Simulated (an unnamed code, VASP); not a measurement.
## Cross-check of HfF4 (C2/c) between VASP and the unnamed code

Aim: how closely do two programs agree when they are given the same cell, functional and k mesh? Of the first pair: The structure shown is the start of the unnamed-code relaxation below; VASP solves that cell, so the two are compared at the walk's first step.

Main program and level: unnamed code; plane waves, with VASP 6.6.1 beside it; PBE.

## 1. Set-up

The structure is monoclinic, space group C2/c (No. 15). Conventional cell: a = 11.678 Å, b = 9.851 Å, c = 7.631 Å, α = 90.00°, β = 126.14°, γ = 90.00°. Nearest to Hf lie 8 F at 2.05 to 2.16 Å. Nearest to Hf lie 8 F at 2.04 to 2.12 Å. Nearest to F lie 2 Hf at 2.04 to 2.08 Å. F has 2 Hf at 2.08 to 2.16 Å nearest. Nearest to F lie 2 Hf at 2.12 Å. Nearest to F lie 2 Hf at 2.05 to 2.07 Å. Farther neighbours and most contacts between anions are not listed.

## 2. The unnamed code: relaxation, PBE

The unnamed code runs on its default PAW (the set named soft_2) files.

The two programs are compared at the cell with which this relaxation starts, whose forces are those of its first step.

The input, input.yaml:

```yaml
crystal:
  lattice:
    - [5.8388612, -4.9256247, 0.0]
    - [5.8388612, 4.9256247, 0.0]
    - [-4.5003578, 0.0, 6.1626035]
  atoms:
    - { symbol: Hf, position: [0.78587223, 0.21412777, 0.25] }
    - { symbol: Hf, position: [0.21412777, 0.78587223, 0.75] }
    - { symbol: Hf, position: [0.63424177, 0.77685535, 0.33352827] }
    - { symbol: Hf, position: [0.22314465, 0.36575823, 0.16647173] }
    - { symbol: Hf, position: [0.36575823, 0.22314465, 0.66647173] }
    - { symbol: Hf, position: [0.77685535, 0.63424177, 0.83352827] }
    - { symbol: F, position: [0.74193764, 0.68279756, 0.10664324] }
    - { symbol: F, position: [0.31720244, 0.25806236, 0.39335676] }
    - { symbol: F, position: [0.25806236, 0.31720244, 0.89335676] }
    - { symbol: F, position: [0.68279756, 0.74193764, 0.60664324] }
    - { symbol: F, position: [0.59852471, 0.18313963, 0.92467262] }
    - { symbol: F, position: [0.81686037, 0.40147529, 0.57532738] }
    - { symbol: F, position: [0.60669625, 0.39330375, 0.75] }
    - { symbol: F, position: [0.39330375, 0.60669625, 0.25] }
    - { symbol: F, position: [0.49792343, 0.73938819, 0.78308668] }
    - { symbol: F, position: [0.26061181, 0.50207657, 0.71691332] }
    - { symbol: F, position: [0.50207657, 0.26061181, 0.21691332] }
    - { symbol: F, position: [0.73938819, 0.49792343, 0.28308668] }
    - { symbol: F, position: [0.2763615, 0.96970536, 0.64960466] }
    - { symbol: F, position: [0.03029464, 0.7236385, 0.85039534] }
    - { symbol: F, position: [0.7236385, 0.03029464, 0.35039534] }
    - { symbol: F, position: [0.96970536, 0.2763615, 0.14960466] }
    - { symbol: F, position: [0.5, 0.0, 0.5] }
    - { symbol: F, position: [0.0, 0.5, 0.0] }
    - { symbol: F, position: [0.93686031, 0.82875857, 0.5443058] }
    - { symbol: F, position: [0.17124143, 0.06313969, 0.9556942] }
    - { symbol: F, position: [0.06313969, 0.17124143, 0.4556942] }
    - { symbol: F, position: [0.82875857, 0.93686031, 0.0443058] }
    - { symbol: F, position: [0.18313963, 0.59852471, 0.42467262] }
    - { symbol: F, position: [0.40147529, 0.81686037, 0.07532738] }
basis:
  ecutwfc: 420
  xc_grid: 2
hamiltonian:
  xc: pbe
kpoints:
  mp_grid: { grid: [4, 4, 5] }
scf:
  occupations: { method: fermi_dirac, width: 0.01 }
  max_iter: 150
output:
  forces: true
  stress: true
relax:
  f_tol: 0.01
  max_steps: 60
  cell: {}
checkpoint:
  write: "../pbe.run"
  compress: false
  write_wavefunctions: false
  write_every: 100000
```

Run with:

```bash
dft run input.yaml --threads 4 --pin off --max-ram 5652MiB --backend cpu --events-out ev --progress --plain --runs-dir out
```

Numbers of over 12 decimals in the logs are rounded to 6 here.

Log:

```text
Engine: dft, aarch64-unknown-linux-gnu
Pseudopotentials: kind: paw
Pseudopotential: Hf, paw, valence charge 26, recommended cutoff 420 eV (normal), Hf.paw
Pseudopotential: F, paw, valence charge 7, recommended cutoff 420 eV (normal), F.paw
Functional definition: PBE
  parameter kappa = 0.804
  parameter beta = 0.066725
  exchange = pbe_x(kappa = kappa, mu = beta*pi^2/3)
  correlation = pbe_c(beta = beta)
Crystal: 30 atoms, lattice volume = 354.473 Å³
Basis set: ecut = 420 eV, 6971 PW (Γ), exchange–correlation on 108×108×108 points (8 copies of the dense FFT grid, shifted against one another)
Bands: 195, of which v1, the nominal top of the filled ones, is band 162 counted from 1 (161 counted from 0)
Symmetry: 4 space group operations
Space group: C2/c (ITA 15), of the structure as read, at distance tolerance 7.1e-5 Å
k-points: 27 of 80
Non-local potential: Hf, projectors of the file, l = 0: 3, l = 1: 2, l = 2: 2, l = 3: 3
Non-local potential: F, projectors of the file, l = 0: 2, l = 1: 2, l = 2: 1
PAW form: soft (Blöchl's): semilocal exchange-correlation on the pseudo side does not see the compensation charge
PAW one-centre angular grid: Hf, 590 points (default); XC on 64 Gauss nodes
PAW one-centre angular grid: F, 110 points (default); XC on 64 Gauss nodes
Initial density: superposition of atomic densities (neutral atoms: chi_scale 0, normalization atom), corrected by the library's trained network
Initial wavefunctions: pseudopotential atomic-orbital guess
Functional: x = pbe(κ = 0.804, μ = 0.219515), c = pbe(β = 0.066725)
SCF iter   1: F=—  HF=-113773.216497 eV  |F-HF|=—  |Δ(HF+E_count)|=         —  Δρ=3.15e-3  dr2=2.85e-2  ethr=1.77e-3  ⟨swp⟩=6.0  Hψ=16473  notcnv=0  defer=591
preconditioner: auto → Resta (q_TF=auto, 2.688 Å⁻¹)  ε∞=4.4  [insulator: Δε(μ)=5.684 eV  Ē_g=18.976 eV  σ=0.010 eV  W_gap=1.00  n_scr=118 (ndim 8)  ℏωp=34.8 eV  f_vac=0.193  D(μ)=0.00/eV (n_scr^D=0)  ε∞_Penn≈4.4]
SCF iter   2: F=—  HF=-113773.217078 eV  |F-HF|=—  |Δ(HF+E_count)|=   5.82e-4  Δρ=1.37e-3  dr2=4.20e-3  ethr=8.81e-6  ⟨swp⟩=2.5  Hψ=9992  notcnv=0  defer=729
SCF iter   3: F=—  HF=-113773.217989 eV  |F-HF|=—  |Δ(HF+E_count)|=   9.10e-4  Δρ=6.33e-4  dr2=1.63e-3  ethr=1.30e-6  ⟨swp⟩=2.4  Hψ=7466  notcnv=0  defer=729
SCF iter   4: F=—  HF=-113773.218382 eV  |F-HF|=—  |Δ(HF+E_count)|=   3.93e-4  Δρ=1.55e-4  dr2=1.34e-4  ethr=5.02e-7  ⟨swp⟩=2.0  Hψ=9018  notcnv=0  defer=729
SCF iter   5: F=—  HF=-113773.218354 eV  |F-HF|=—  |Δ(HF+E_count)|=   2.82e-5  Δρ=8.96e-5  dr2=4.00e-5  ethr=4.14e-8  ⟨swp⟩=2.0  Hψ=8635  notcnv=0  defer=729
SCF iter   6: F=—  HF=-113773.218747 eV  |F-HF|=—  |Δ(HF+E_count)|=   3.94e-4  Δρ=2.66e-5  dr2=4.93e-6  ethr=1.23e-8  ⟨swp⟩=2.0  Hψ=7298  notcnv=0  defer=729
SCF iter   7: F=—  HF=-113773.218748 eV  |F-HF|=—  |Δ(HF+E_count)|=   8.02e-7  Δρ=9.68e-6  dr2=3.97e-7  ethr=1.52e-9  ⟨swp⟩=2.0  Hψ=6480  notcnv=0  defer=729
SCF iter   8: F=—  HF=-113773.218748 eV  |F-HF|=—  |Δ(HF+E_count)|=   1.88e-8  Δρ=6.18e-6  dr2=1.01e-7  ethr=3.09e-11  ⟨swp⟩=5.0  Hψ=19760  notcnv=0
SCF iter   9: F=-113773.218748 eV  HF=-113773.218748 eV  |F-HF|=1.19e-9  |Δ(HF+E_count)|=   5.48e-8  Δρ=1.46e-6  dr2=7.42e-9  ethr=3.09e-11  ⟨swp⟩=4.2  Hψ=17856  notcnv=0
SCF 1 converged in 9 iterations: F = -113773.218748 eV  dr2 = 7.42e-9
  greatest PAW one-centre occupation: 0.999 electrons in one spin orbital (limit 2), on the Hf atom at site 5 (counted from 0), in its partial waves of l = 0
relax step   1: F+E_penalty+E_count = -113773.21874811 eV  Δ(F+E_penalty+E_count) = +0.000e0 eV  max|allowed force component| = 1.656e-1 eV/Å  Δτ_max = 0.0000 Å  P = +8.928 GPa  Ω = 354.473 Å³  (9 SCF iters, dr2 threshold 1.00e-7 eV, accepted)
[...]
relax step   9: F+E_penalty+E_count = -113773.72461597 eV  Δ(F+E_penalty+E_count) = +6.289e-4 eV  max|allowed force component| = 1.055e-3 eV/Å  Δτ_max = 0.0013 Å  P = +0.002 GPa  Ω = 374.140 Å³  energy of the carried Pulay correction = -6.754e-4 eV  (6 SCF iters, dr2 threshold 9.45e-9 eV, accepted)
[...]
relax step  10: F+E_penalty+E_count = -113773.72524830 eV  Δ(F+E_penalty+E_count) = -6.323e-4 eV  max|allowed force component| = 1.058e-3 eV/Å  Δτ_max = 0.0000 Å  P = +0.003 GPa  Ω = 374.140 Å³  stress off target by 7.79e-3 GPa  SCF on the basis re-selected at this cell (its energy is not comparable with the rows above)  (5 SCF iters)
basis re-selected at this cell: Δ(F+E_penalty+E_count) = -6.323e-4 eV, ΔP = +0.001 GPa vs the last step (what re-selecting the basis moved, of the pressure what is left beyond the Pulay correction that the steps carried, after the strain that the cell walked since its last selection, with what the two solves' SCF thresholds leave and, on support functions, any second-order correction that the steps lacked; it is no m [...]
SCF converged after 5 iterations
Free energy (F): -113773.725248 eV
Harris-Foulkes:  -113773.725248 eV  (|F-HF|=1.00e-9)
Internal energy: -113773.725248 eV  (E = F + TS)
E sigma→0 (E₀):  -113773.725248 eV
Fermi energy:    8.346123 eV
--- Per-component energies (eV) ---
  E_band       = -2037.748774
  E_kinetic    = 7439.336389
  E_local      = -55249.772969  (includes V_loc(G=0)·N_el)
  E_nonlocal   = -5695.626061
  E_hartree    = 24253.493475
  E_xc         = -3697.847944
  E_vxc        = -4029.155886  (∫ρ·V_xc dr)
  E_paw        = -46366.155763  (= ΣΔE_a)
  E_vpaw       = 6990.430749  (= ΣTr[D̂ρ^β])
  E_aug_tail   = 0.049996  (compensation charges beyond the density's cutoff)
  E_ewald      = -34457.202372
  E_smearing   = -0.000000  (= −TS)
  E_closure    = 0.000000  (closes the sum)
  Σ components = -113773.725248   (vs F -113773.725248, Δ=0.00e0)
--- Forces (eV/Å), atoms counted from 1 ---
  atom   1  Hf    -0.00000000     0.00091421     0.00000000
  atom   2  Hf     0.00000000    -0.00091421     0.00000000
  atom   3  Hf    -0.00062810     0.00105756     0.00003558
  atom   4  Hf     0.00062810     0.00105756    -0.00003558
  atom   5  Hf     0.00062810    -0.00105756    -0.00003558
  atom   6  Hf    -0.00062810    -0.00105756     0.00003558
  atom   7  F      0.00016632     0.00013151    -0.00034923
  atom   8  F     -0.00016632     0.00013151     0.00034923
  atom   9  F     -0.00016632    -0.00013151     0.00034923
  atom  10  F      0.00016632    -0.00013151    -0.00034923
  atom  11  F     -0.00035546    -0.00017165     0.00015382
  atom  12  F      0.00035546    -0.00017165    -0.00015382
  atom  13  F      0.00000000     0.00032049     0.00000000
  atom  14  F      0.00000000    -0.00032049    -0.00000000
  atom  15  F     -0.00004354     0.00071745     0.00004083
  atom  16  F      0.00004354     0.00071745    -0.00004083
  atom  17  F      0.00004354    -0.00071745    -0.00004083
  atom  18  F     -0.00004354    -0.00071745     0.00004083
  atom  19  F     -0.00003494    -0.00017703    -0.00003806
  atom  20  F      0.00003494    -0.00017703     0.00003806
  atom  21  F      0.00003494     0.00017703     0.00003806
  atom  22  F     -0.00003494     0.00017703    -0.00003806
  atom  23  F     -0.00000000     0.00000000     0.00000000
  atom  24  F      0.00000000     0.00000000     0.00000000
  atom  25  F      0.00046315    -0.00030057    -0.00009968
  atom  26  F     -0.00046315    -0.00030057     0.00009968
  atom  27  F     -0.00046315     0.00030057     0.00009968
  atom  28  F      0.00046315     0.00030057    -0.00009968
  atom  29  F     -0.00035546     0.00017165     0.00015382
  atom  30  F      0.00035546     0.00017165    -0.00015382
  max |Σ_I F_I| component: 1.73e-18 eV/Å
--- Stress (GPa, compression-positive) ---
        0.003742       0.000000       0.002543
        0.000000      -0.000720      -0.000000
        0.002543      -0.000000       0.006198
  P = ⅓ Tr σ = 0.0031 GPa (0.031 kbar)
--- Relaxed structure (7 steps of the walk, 6 accepted, 3 SCFs on fresh bases) ---
  F+E_penalty+E_count = -113773.72524830 eV   max|allowed force component| = 1.058e-3 eV/Å   (the final SCF, on the basis selected at the relaxed cell)
  cell:  # Å, volume = 374.1402 Å³
    - [5.944046, -5.001077, 0.016285]
    - [5.944046, 5.001077, 0.016285]
    - [-4.564242, 2.618035551937094e-17, 6.280509]
  atoms:
    - { symbol: Hf, position: [0.786084, 0.213916, 0.250000] }
    - { symbol: Hf, position: [0.213916, 0.786084, 0.75] }
    - { symbol: Hf, position: [0.633982, 0.776141, 0.332899] }
    - { symbol: Hf, position: [0.223859, 0.366018, 0.167101] }
    - { symbol: Hf, position: [0.366018, 0.223859, 0.667101] }
    - { symbol: Hf, position: [0.776141, 0.633982, 0.832899] }
    - { symbol: F, position: [0.741466, 0.682370, 0.106513] }
    - { symbol: F, position: [0.317630, 0.258534, 0.393487] }
    - { symbol: F, position: [0.258534, 0.317630, 0.893487] }
    - { symbol: F, position: [0.682370, 0.741466, 0.606513] }
    - { symbol: F, position: [0.598000, 0.185263, 0.923904] }
    - { symbol: F, position: [0.814737, 0.402000, 0.576096] }
    - { symbol: F, position: [0.605301, 0.394699, 0.75] }
    - { symbol: F, position: [0.394699, 0.605301, 0.250000] }
    - { symbol: F, position: [0.497371, 0.740197, 0.783731] }
    - { symbol: F, position: [0.259803, 0.502629, 0.716269] }
    - { symbol: F, position: [0.502629, 0.259803, 0.216269] }
    - { symbol: F, position: [0.740197, 0.497371, 0.283731] }
    - { symbol: F, position: [0.275790, 0.970499, 0.649663] }
    - { symbol: F, position: [0.029501, 0.724210, 0.850337] }
    - { symbol: F, position: [0.724210, 0.029501, 0.350337] }
    - { symbol: F, position: [0.970499, 0.275790, 0.149663] }
    - { symbol: F, position: [0.5, 0.0, 0.500000] }
    - { symbol: F, position: [1.2468324983583301e-17, 0.5, 0.0] }
    - { symbol: F, position: [0.937558, 0.826781, 0.544102] }
    - { symbol: F, position: [0.173219, 0.062442, 0.955898] }
    - { symbol: F, position: [0.062442, 0.173219, 0.455898] }
    - { symbol: F, position: [0.826781, 0.937558, 0.044102] }
    - { symbol: F, position: [0.185263, 0.598000, 0.423904] }
    - { symbol: F, position: [0.402000, 0.814737, 0.076096] }
```

Run time: 6.1 min. Hardware: 4 threads of Arm Neoverse V2, shared host.

In the SCF lines HF is the Harris–Foulkes energy and dr2 the Hartree energy of the density residual, in eV; the loop may stop once dr2 is under the threshold and the program's other checks hold. Hψ counts applications of the Hamiltonian.

(Continued in part 2 of 3.)

[Lines on the potential files, build, host, timing and source positions are cut from VASP's logs without a mark.]

[Logs are printed without paths, hosts, clocks, repeated set-up lines and the standing remarks that a program may print on its own settings, such as how far it seeks lower states.]

[Hosts, paths, dates, database ids (printed as entryN), source tags and the programs' standing remarks are cut or masked in the printed files.]

[VASP runs that did not converge can be left out without a line of their own.]
